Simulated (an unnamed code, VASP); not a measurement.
# BiTeBr in two plane-wave programs

Wanted: the spread between two codes on one cell, functional and k mesh. The cell is taken from a series of VASP runs on this material, whose earlier steps may have relaxed, scaled or displaced it; both programs get it as it stands.

Method: plane waves, with VASP 6.6.1 beside it; relaxation of cell and atoms at LDA and relaxation of cell and atoms at PBE, in the unnamed code.

## Step 1: The structure

The structure is trigonal, space group P3m1 (No. 156). Conventional cell: a = 4.235 Å, b = 4.235 Å, c = 6.301 Å, α = 90.00°, β = 90.00°, γ = 120.00°. Bi has 3 Te at 3.00 Å and 3 Br at 3.07 Å nearest. Nearest to Te lie 3 Bi at 3.00 Å. Br has 3 Bi at 3.07 Å nearest. Farther neighbours and most contacts between anions are not listed.

## Step 2: VASP: relaxation of cell and atoms, LDA

The relaxed volume is the usual yardstick between codes: its relative difference is about their pressure difference at one cell divided by the bulk modulus.

Lines of VASP's logs that name or quote its potential files are left out.

Contents of INCAR:

```
SYSTEM = BiTeBr
PREC = Accurate
ENCUT = 450
EDIFF = 1E-06
NELM = 100
ISMEAR = 0
SIGMA = 0.03
LREAL = .FALSE.
ALGO = Normal
GGA = CA
NBANDS = 20
LORBIT = 11
LWAVE = .FALSE.
LCHARG = .FALSE.
KPAR = 2
IBRION = 2
NSW = 50
ISIF = 3
EDIFFG = -0.004
```

Contents of POSCAR:

```
BiTeBr
1.0
    4.2345171860      0.0000000000      0.0000000000
   -2.1172585930      3.6671994558      0.0000000000
    0.0000000000      0.0000000000      6.3005359058
Bi Te Br
1 1 1
Direct
    0.0000000000      0.0000000000      0.0065276541
    0.3333333333      0.6666666667      0.2815739778
    0.6666666667      0.3333333333      0.7118983681
```

Contents of KPOINTS:

```
Automatic mesh
0
Gamma
6 6 4
0 0 0
```

PAW data sets: Bi_d, Te and Br (LDA family, release 64).

On the command line:

```
$ mpirun -np 2 vasp_std
```

Numbers of over 12 decimals in the logs are rounded to 6 here.

The program printed:

```text
[banner, memory and clock lines left out]
running    2 mpi-ranks, on    1 nodes
 distrk:  each k-point on    1 cores,    2 groups
 distr:  one band on    1 cores,    1 groups

 POSCAR found type information on POSCAR BiTeBr
 POSCAR found :  3 types and       3 ions
 LDA part: xc-table for (Slater(with rela. corr.)+CA(PZ))
 , standard interpolation
 POSCAR, INCAR and KPOINTS ok, starting setup
 FFT: planning ... GRIDC
 FFT: planning ... GRID_SOFT
 FFT: planning ... GRID
 WAVECAR not read
 entering main loop
       N       E                     dE             d eps       ncg     rms          rms(c)
DAV:   1     0.219389542416E+03    0.21939E+03   -0.11935E+04   968   0.119E+03
DAV:   2     0.780673736601E+01   -0.21158E+03   -0.20517E+03  1120   0.311E+02
DAV:   3    -0.115052069649E+02   -0.19312E+02   -0.19045E+02  1164   0.103E+02
DAV:   4    -0.121044097914E+02   -0.59920E+00   -0.59838E+00  1104   0.213E+01
DAV:   5    -0.121284292608E+02   -0.24019E-01   -0.24018E-01  1348   0.409E+00    0.594E+00
DAV:   6    -0.118677011386E+02    0.26073E+00   -0.79431E-01  1132   0.514E+00    0.409E+00
DAV:   7    -0.118603251909E+02    0.73759E-02   -0.19068E-01  1148   0.201E+00    0.138E+00
DAV:   8    -0.118572543471E+02    0.30708E-02   -0.16057E-02  1104   0.841E-01    0.464E-01
DAV:   9    -0.118572053819E+02    0.48965E-04   -0.26296E-03  1116   0.325E-01    0.104E-01
DAV:  10    -0.118571799774E+02    0.25405E-04   -0.18145E-04  1316   0.804E-02    0.616E-02
DAV:  11    -0.118571880472E+02   -0.80698E-05   -0.48571E-05  1120   0.344E-02    0.203E-02
DAV:  12    -0.118571871864E+02    0.86074E-06   -0.34123E-06   988   0.119E-02
   1 F= -.11857187E+02 E0= -.11857187E+02  d E =-.118572E+02
[...]
2 F= -.11857190E+02 E0= -.11857190E+02  d E =-.301560E-05
[...]
3 F= -.11857192E+02 E0= -.11857192E+02  d E =-.471101E-05
 curvature:  -1.95 expect dE=-0.160E-04 dE for cont linesearch -0.824E-06
 ZBRENT: interpolating
 opt :   3.0200  next Energy=   -11.857192 (dE=-0.528E-05)
 bond charge predicted
       N       E                     dE             d eps       ncg     rms          rms(c)
DAV:   1    -0.118571955777E+02   -0.36526E-05   -0.39417E-04  1024   0.122E-01    0.112E-02
DAV:   2    -0.118571938749E+02    0.17028E-05   -0.18992E-05  1284   0.441E-02    0.648E-03
DAV:   3    -0.118571927238E+02    0.11511E-05   -0.12357E-06   772   0.136E-02    0.298E-03
DAV:   4    -0.118571925568E+02    0.16694E-06   -0.96085E-07   532   0.859E-03
   4 F= -.11857193E+02 E0= -.11857193E+02  d E =-.537040E-05
 curvature:  -1.36 expect dE=-0.740E-05 dE for cont linesearch -0.805E-07
 trial: gam= 1.47761 g(F)=  0.981E-06 g(S)=  0.447E-05 ort =-0.488E-06 (trialstep = 0.441E+00)
 search vector abs. value=  0.128E-04
 reached required accuracy - stopping structural energy minimisation
```

From OUTCAR (step 2):

```text
ion  position               nearest neighbor table
   1  0.000  0.000  0.007-   2 3.00   2 3.00   2 3.00   3 3.07   3 3.07   3 3.07
   2  0.333  0.667  0.282-   1 3.00   1 3.00   1 3.00
   3  0.667  0.333  0.712-   1 3.07   1 3.07   1 3.07

  LATTYP: Found a hexagonal cell.
 ALAT       =     4.2345171860
 C/A-ratio  =     1.4878994769

 Subroutine GETGRP returns: Found  6 space group operations
 (whereof  6 operations were pure point group operations)

The static configuration has the point symmetry C_3v.

 Found     24 irreducible k-points:

   k-points           NKPTS =     24   k-points in BZ     NKDIM =     24   number of bands    NBANDS=     20

   dimension x,y,z NGX =    30 NGY =   30 NGZ =   48
   dimension x,y,z NGXF=    60 NGYF=   60 NGZF=   96

   ENCUT  =  450.0 eV  33.07 Ry    5.75 a.u.   7.32  7.32 10.90*2*pi/ulx,y,z

   NELECT =      28.0000    total number of electrons

 k-points in reciprocal lattice and weights: Automatic mesh
   0.00000000  0.00000000  0.00000000       0.007
   0.16666667  0.00000000  0.00000000       0.042
   0.33333333  0.00000000  0.00000000       0.042
   0.50000000 -0.00000000  0.00000000       0.021
   0.16666667  0.16666667  0.00000000       0.042
   0.33333333  0.16666667  0.00000000       0.083
   0.33333333  0.33333333  0.00000000       0.014
   0.00000000  0.00000000  0.25000000       0.014
   0.16666667  0.00000000  0.25000000       0.042
[...]
0.33333333  0.16666667  0.50000000       0.083
   0.33333333  0.33333333  0.50000000       0.014

 average (electrostatic) potential at core
       1-106.5863       2 -90.3312       3 -66.9602

 E-fermi :   4.5183

 k-point     1 :       0.0000    0.0000    0.0000
  band No.  band energies     occupation
    ...
     10       2.1398      2.00000
     11       2.1398      2.00000
     12       3.2865      2.00000
     13       3.4474      2.00000
     14       3.4474      2.00000
     15       5.8537      0.00000
     16       6.5986      0.00000
     17       6.5986      0.00000
     18      10.6659      0.00000
     19      11.1552      0.00000
    ...

 k-point     2 :       0.1667    0.0000    0.0000
  band No.  band energies     occupation
    ...
     10       1.6181      2.00000
     11       1.8074      2.00000
     12       3.3911      2.00000
     13       3.4165      2.00000
     14       3.8526      2.00000
     15       5.9339      0.00000
     16       6.7202      0.00000
     17       6.7942      0.00000
     18       9.9282      0.00000
     19      10.9188      0.00000
    ...

 k-point     3 :       0.3333    0.0000    0.0000
  band No.  band energies     occupation
    ...
     10       0.7715      2.00000
     11       1.2976      2.00000
     12       2.4141      2.00000
     13       3.2927      2.00000
     14       3.8010      2.00000
     15       5.9280      0.00000
     16       6.9397      0.00000
     17       7.7904      0.00000
     18       8.8576      0.00000
     19      11.6036      0.00000
    ...

  Total        0.0083839      0.0083839      0.0117154     -0.0000000      0.0000000      0.0000000
  in kB        0.1372913      0.1372913      0.1918465     -0.0000000      0.0000000      0.0000000
  external PRESSURE =       0.1554764 kB  Pullay stress =       0.0000000 kB

  energy-cutoff  :      450.00
  volume of cell :       97.84
      direct lattice vectors                 reciprocal lattice vectors
     4.233462390  0.000000000  0.000000000     0.236213271  0.136377796  0.000000000
    -2.116731195  3.666285976 -0.000000000    -0.000000000  0.272755591  0.000000000
     0.000000000  0.000000000  6.303642617    -0.000000000  0.000000000  0.158638435

 POSITION                                       TOTAL-FORCE (eV/Angst)
 -----------------------------------------------------------------------------------
      0.00000      0.00000      0.04168        -0.000000      0.000000     -0.003674
     -0.00000      2.44419      1.77433         0.000000     -0.000000      0.002040
      2.11673      1.22210      4.48763        -0.000000      0.000000      0.001634
 -----------------------------------------------------------------------------------
    total drift:                                0.000000      0.000000      0.001212

  FREE ENERGIE OF THE ION-ELECTRON SYSTEM (eV)
  ---------------------------------------------------
  free  energy   TOTEN  =       -11.8571925568 eV

  energy  without entropy=      -11.8571925568  energy(sigma->0) =      -11.85719256

 reached required accuracy - stopping structural energy minimisation

 total charge
# of ion       s       p       d       tot
------------------------------------------
    1        1.618   1.115   9.953  12.687
    2        1.412   1.929   0.027   3.368
    3        1.625   3.189   0.015   4.828
--------------------------------------------------
tot          4.655   6.233   9.995  20.883

[... 3 further parts left out ...]
```

CONTCAR:

```
BiTeBr
   1.00000000000000
     4.2334623904199162    0.0000000000000000    0.0000000000000000
    -2.1167311952099581    3.6662859760318760   -0.0000000000000000
     0.0000000000000000    0.0000000000000000    6.3036426168346846
  Bi              Te              Br
     1     1     1
Direct
     0.0000000000000000    0.0000000000000000    0.0066121310428220
     0.3333333332999970    0.6666666667000030    0.2814766287379994
     0.6666666667000030    0.3333333332999970    0.7119112402191786
```

The run keeps the 6 symmetry operations of its start, so it cannot find a distortion of lower symmetry.

## Step 3: unnamed code: relaxation of cell and atoms, LDA

The unnamed code runs on its default PAW (the set named soft_2) files.

The same cell, functional (in two slightly different forms), mesh and smearing now go to the unnamed code, which takes its cutoff from its data sets.

Contents of input.yaml:

```yaml
crystal:
  lattice:
    - [4.234517186, 0.0, 0.0]
    - [-2.117258593, 3.6671994558, 0.0]
    - [0.0, 0.0, 6.3005359058]
  atoms:
    - { symbol: Bi, position: [0.0, 0.0, 0.0065276541] }
    - { symbol: Te, position: [0.3333333333, 0.6666666667, 0.2815739778] }
    - { symbol: Br, position: [0.6666666667, 0.3333333333, 0.7118983681] }
hamiltonian:
  xc: lda
  pseudopotentials: { kind: paw }
kpoints:
  mp_grid: { grid: [6, 6, 4] }
scf:
  occupations: { method: gaussian, width: 0.03 }
relax:
  f_tol: 0.01
  max_steps: 60
  cell: { stress_tol: 0.05 }
output:
  forces: true
  stress: true
```

On the command line:

```
$ dft run input.yaml --threads 4 --pin off --max-ram 9216MiB --backend cpu --events-out ev --progress --plain --runs-dir out
```

The program printed:

```text
Engine: dft, aarch64-unknown-linux-gnu
Pseudopotentials: kind: paw
Pseudopotential: Bi, paw, valence charge 15, recommended cutoff 420 eV (normal), Bi.paw
Pseudopotential: Te, paw, valence charge 16, recommended cutoff 420 eV (normal), Te.paw
Pseudopotential: Br, paw, valence charge 7, recommended cutoff 420 eV (normal), Br.paw
Functional definition: SPW92
  exchange = slater_x
  correlation = pw_c
Crystal: 3 atoms, lattice volume = 97.840 Å³
Basis set: ecut = 420 eV, 1911 PW (Γ)
Bands: 23, of which v1, the nominal top of the filled ones, is band 19 counted from 1 (18 counted from 0)
Symmetry: 6 space group operations
Space group: P3m1 (ITA 156), of the structure as read, at distance tolerance 4.6e-5 Å
k-points: 24 of 144 (time reversal used)
Non-local potential: Bi, projectors of the file, l = 0: 2, l = 1: 2, l = 2: 2, l = 3: 2
Non-local potential: Te, projectors of the file, l = 0: 2, l = 1: 2, l = 2: 2, l = 3: 2
Non-local potential: Br, projectors of the file, l = 0: 2, l = 1: 2, l = 2: 2
PAW form: soft (Blöchl's): semilocal exchange-correlation on the pseudo side does not see the compensation charge
PAW frozen core: Bi, regenerated for the run's functional, and the local potential with it (the file was generated under x = pbe(κ = 0.804, μ = 0.219515), c = pbe(β = 0.066725))
PAW frozen core: Te, regenerated for the run's functional, and the local potential with it (the file was generated under x = pbe(κ = 0.804, μ = 0.219515), c = pbe(β = 0.066725))
PAW frozen core: Br, regenerated for the run's functional, and the local potential with it (the file was generated under x = pbe(κ = 0.804, μ = 0.219515), c = pbe(β = 0.066725))
PAW one-centre angular grid: Bi, 590 points (default); XC on 64 Gauss nodes
PAW one-centre angular grid: Te, 590 points (default); XC on 64 Gauss nodes
PAW one-centre angular grid: Br, 110 points (default); XC on 64 Gauss nodes
Initial density: superposition of atomic densities (neutral atoms: chi_scale 0, normalization atom), corrected by the library's trained network
Initial wavefunctions: pseudopotential atomic-orbital guess
Functional: x = slater, c = lda
SCF iter   1: F=—  HF=-21608.272614 eV  |F-HF|=—  |Δ(HF+E_count)|=         —  Δρ=3.81e-3  dr2=9.10e-3  ethr=1.77e-3  ⟨swp⟩=7.5  Hψ=2932  notcnv=0
preconditioner: auto → Resta (q_TF=auto, 2.330 Å⁻¹)  ε∞=4.2  [insulator: Δε(μ)=0.881 eV  Ē_g=8.948 eV  σ=0.030 eV  W_gap=1.00  n_scr=22 (ndim 8)  ℏωp=15.9 eV  f_vac=0.030  D(μ)=0.00/eV (n_scr^D=0)  ε∞_Penn≈4.2]
SCF iter   2: F=—  HF=-21608.268854 eV  |F-HF|=—  |Δ(HF+E_count)|=   3.76e-3  Δρ=2.13e-3  dr2=2.37e-3  ethr=2.40e-5  ⟨swp⟩=2.4  Hψ=1108  notcnv=0
SCF iter   3: F=—  HF=-21608.268424 eV  |F-HF|=—  |Δ(HF+E_count)|=   4.31e-4  Δρ=4.07e-4  dr2=2.46e-4  ethr=6.25e-6  ⟨swp⟩=2.4  Hψ=1017  notcnv=0
SCF iter   4: F=—  HF=-21608.268380 eV  |F-HF|=—  |Δ(HF+E_count)|=   4.35e-5  Δρ=1.20e-4  dr2=2.14e-5  ethr=6.48e-7  ⟨swp⟩=2.3  Hψ=816  notcnv=0
SCF iter   5: F=—  HF=-21608.268376 eV  |F-HF|=—  |Δ(HF+E_count)|=   4.21e-6  Δρ=2.96e-5  dr2=1.47e-6  ethr=5.64e-8  ⟨swp⟩=3.0  Hψ=1001  notcnv=0
SCF iter   6: F=—  HF=-21608.268376 eV  |F-HF|=—  |Δ(HF+E_count)|=   3.23e-8  Δρ=1.31e-5  dr2=3.32e-7  ethr=3.87e-9  ⟨swp⟩=2.0  Hψ=1008  notcnv=0
SCF iter   7: F=-21608.268376 eV  HF=-21608.268376 eV  |F-HF|=4.01e-9  |Δ(HF+E_count)|=   3.45e-8  Δρ=3.62e-6  dr2=1.63e-8  ethr=2.63e-10  ⟨swp⟩=5.3  Hψ=2098  notcnv=0
SCF 1 converged in 7 iterations: F = -21608.268376 eV  dr2 = 1.63e-8
  greatest PAW one-centre occupation: 0.999 electrons in one spin orbital (limit 2), on the Te atom at site 1 (counted from 0), in its partial waves of l = 2
relax step   1: F+E_penalty+E_count = -21608.26837588 eV  Δ(F+E_penalty+E_count) = +0.000e0 eV  max|allowed force component| = 4.919e-2 eV/Å  Δτ_max = 0.0000 Å  P = -0.141 GPa  Ω = 97.840 Å³  (7 SCF iters, dr2 threshold 1.00e-7 eV, accepted)
[...]
relax step   2: F+E_penalty+E_count = -21608.26824388 eV  Δ(F+E_penalty+E_count) = +1.320e-4 eV  max|allowed force component| = 7.243e-2 eV/Å  Δτ_max = 0.0079 Å  P = +0.174 GPa  Ω = 97.536 Å³  energy of the carried Pulay correction = +5.783e-5 eV  (5 SCF iters, dr2 threshold 1.51e-7 eV, rejected (line search))
[...]
relax step   3: F+E_penalty+E_count = -21608.26860166 eV  Δ(F+E_penalty+E_count) = -2.258e-4 eV  max|allowed force component| = 1.749e-3 eV/Å  Δτ_max = 0.0033 Å  P = +0.008 GPa  Ω = 97.675 Å³  energy of the carried Pulay correction = +3.137e-5 eV  (8 SCF iters, accepted)
[...]
relax step   4: F+E_penalty+E_count = -21608.26856532 eV  Δ(F+E_penalty+E_count) = +3.634e-5 eV  max|allowed force component| = 1.743e-3 eV/Å  Δτ_max = 0.0000 Å  P = +0.008 GPa  Ω = 97.675 Å³  stress off target by 1.95e-2 GPa  SCF on the basis re-selected at this cell (its energy is not comparable with the rows above)  (5 SCF iters)
basis re-selected at this cell: Δ(F+E_penalty+E_count) = +3.634e-5 eV, ΔP = +0.000 GPa vs the last step (what re-selecting the basis moved, of the pressure what is left beyond the Pulay correction that the steps carried, after the strain that the cell walked since its last selection, with what the two solves' SCF thresholds leave and, on support functions, any second-order correction that the steps lacked; it is no m [...]
SCF converged after 5 iterations
Free energy (F): -21608.268565 eV
Harris-Foulkes:  -21608.268565 eV  (|F-HF|=1.09e-11)
Internal energy: -21608.268565 eV  (E = F + TS)
E sigma→0 (E₀):  -21608.268565 eV
Fermi energy:    7.499181 eV
--- Per-component energies (eV) ---
  E_band       = -421.117659
  E_kinetic    = 618.194244
  E_local      = -3442.054570  (includes V_loc(G=0)·N_el)
  E_nonlocal   = 332.374318
  E_hartree    = 1554.435651
  E_xc         = -536.323696
  E_vxc        = -355.194101  (∫ρ·V_xc dr)
  E_paw        = -17023.062642  (= ΣΔE_a)
  E_vpaw       = -683.308254  (= ΣTr[D̂ρ^β])
  E_aug_tail   = -0.000721  (compensation charges beyond the density's cutoff)
  E_ewald      = -3112.711437
  E_core_change = 0.880288  (= ΣΔE_core)
  E_smearing   = -0.000000  (= −TS)
  E_closure    = -0.000000  (closes the sum)
  Σ components = -21608.268565   (vs F -21608.268565, Δ=0.00e0)
--- Forces (eV/Å), atoms counted from 1 ---
  atom   1  Bi     0.00000000    -0.00000000     0.00087288
  atom   2  Te     0.00000000    -0.00000000    -0.00173891
  atom   3  Br     0.00000000     0.00000000     0.00087883
  max |Σ_I F_I| component: 1.28e-5 eV/Å
--- Stress (GPa, compression-positive) ---
        0.002603       0.000000      -0.000000
        0.000000       0.002603      -0.000000
        0.000000      -0.000000       0.019478
  P = ⅓ Tr σ = 0.0082 GPa (0.082 kbar)
--- Relaxed structure (3 steps of the walk, 2 accepted, 1 SCFs on fresh bases) ---
  F+E_penalty+E_count = -21608.26856532 eV   max|allowed force component| = 1.743e-3 eV/Å   (the final SCF, on the basis selected at the relaxed cell)
  cell:  # Å, volume = 97.6751 Å³
    - [4.231179, 0.0, 0.0]
    - [-2.115590, 3.664309, 0]
    - [0.0, 0, 6.299852]
  atoms:
    - { symbol: Bi, position: [0, 0, 0.00676086] }
    - { symbol: Te, position: [0.333333, 0.666667, 0.281052] }
    - { symbol: Br, position: [0.666667, 0.333333, 0.712188] }
```

Wall time 5.3 s (4 threads of Arm Neoverse V1, shared host); peak memory 0.39 GiB.

## Step 4: Side by side

Known differences besides the potentials themselves: the two LDA forms differ slightly; both relaxations stop at a tolerance, which leaves soft axes loose, and VASP keeps its plane-wave basis; the data sets hold 38 valence electrons in the unnamed code (default PAW (the set named soft_2) files) and 28 in VASP; the cutoff is 420 eV in the unnamed code and 450 eV in VASP; VASP's log shows a relativistic correction to its local exchange, the unnamed code's none; the unnamed code adds a Pulay correction to the stress that steers its cell, VASP none. Total energies have different zeros and are not compared.

Both answers:

```tsv
quantity	unnamed code	VASP	difference
volume (Å³)	97.68	97.84	-0.17 %
edge a after relaxation, in the typed setting (Å)	4.231	4.234	-0.05 %
edge c after relaxation, in the typed setting (Å)	6.300	6.304	-0.06 %
```

The walks stopped with 0.01 GPa left in the unnamed code and 0.02 GPa in VASP; each walk ends within a tolerance, so the volume difference is uncertain by about these residues over the bulk modulus, most in soft cells.

(Continued in part 2 of 2.)

[Lines on the potential files, build, host, timing and source positions are cut from VASP's logs without a mark.]

[Logs are printed without paths, hosts, clocks, repeated set-up lines and the standing remarks that a program may print on its own settings, such as how far it seeks lower states.]

[Hosts, paths, dates, database ids (printed as entryN), source tags and the programs' standing remarks are cut or masked in the printed files.]
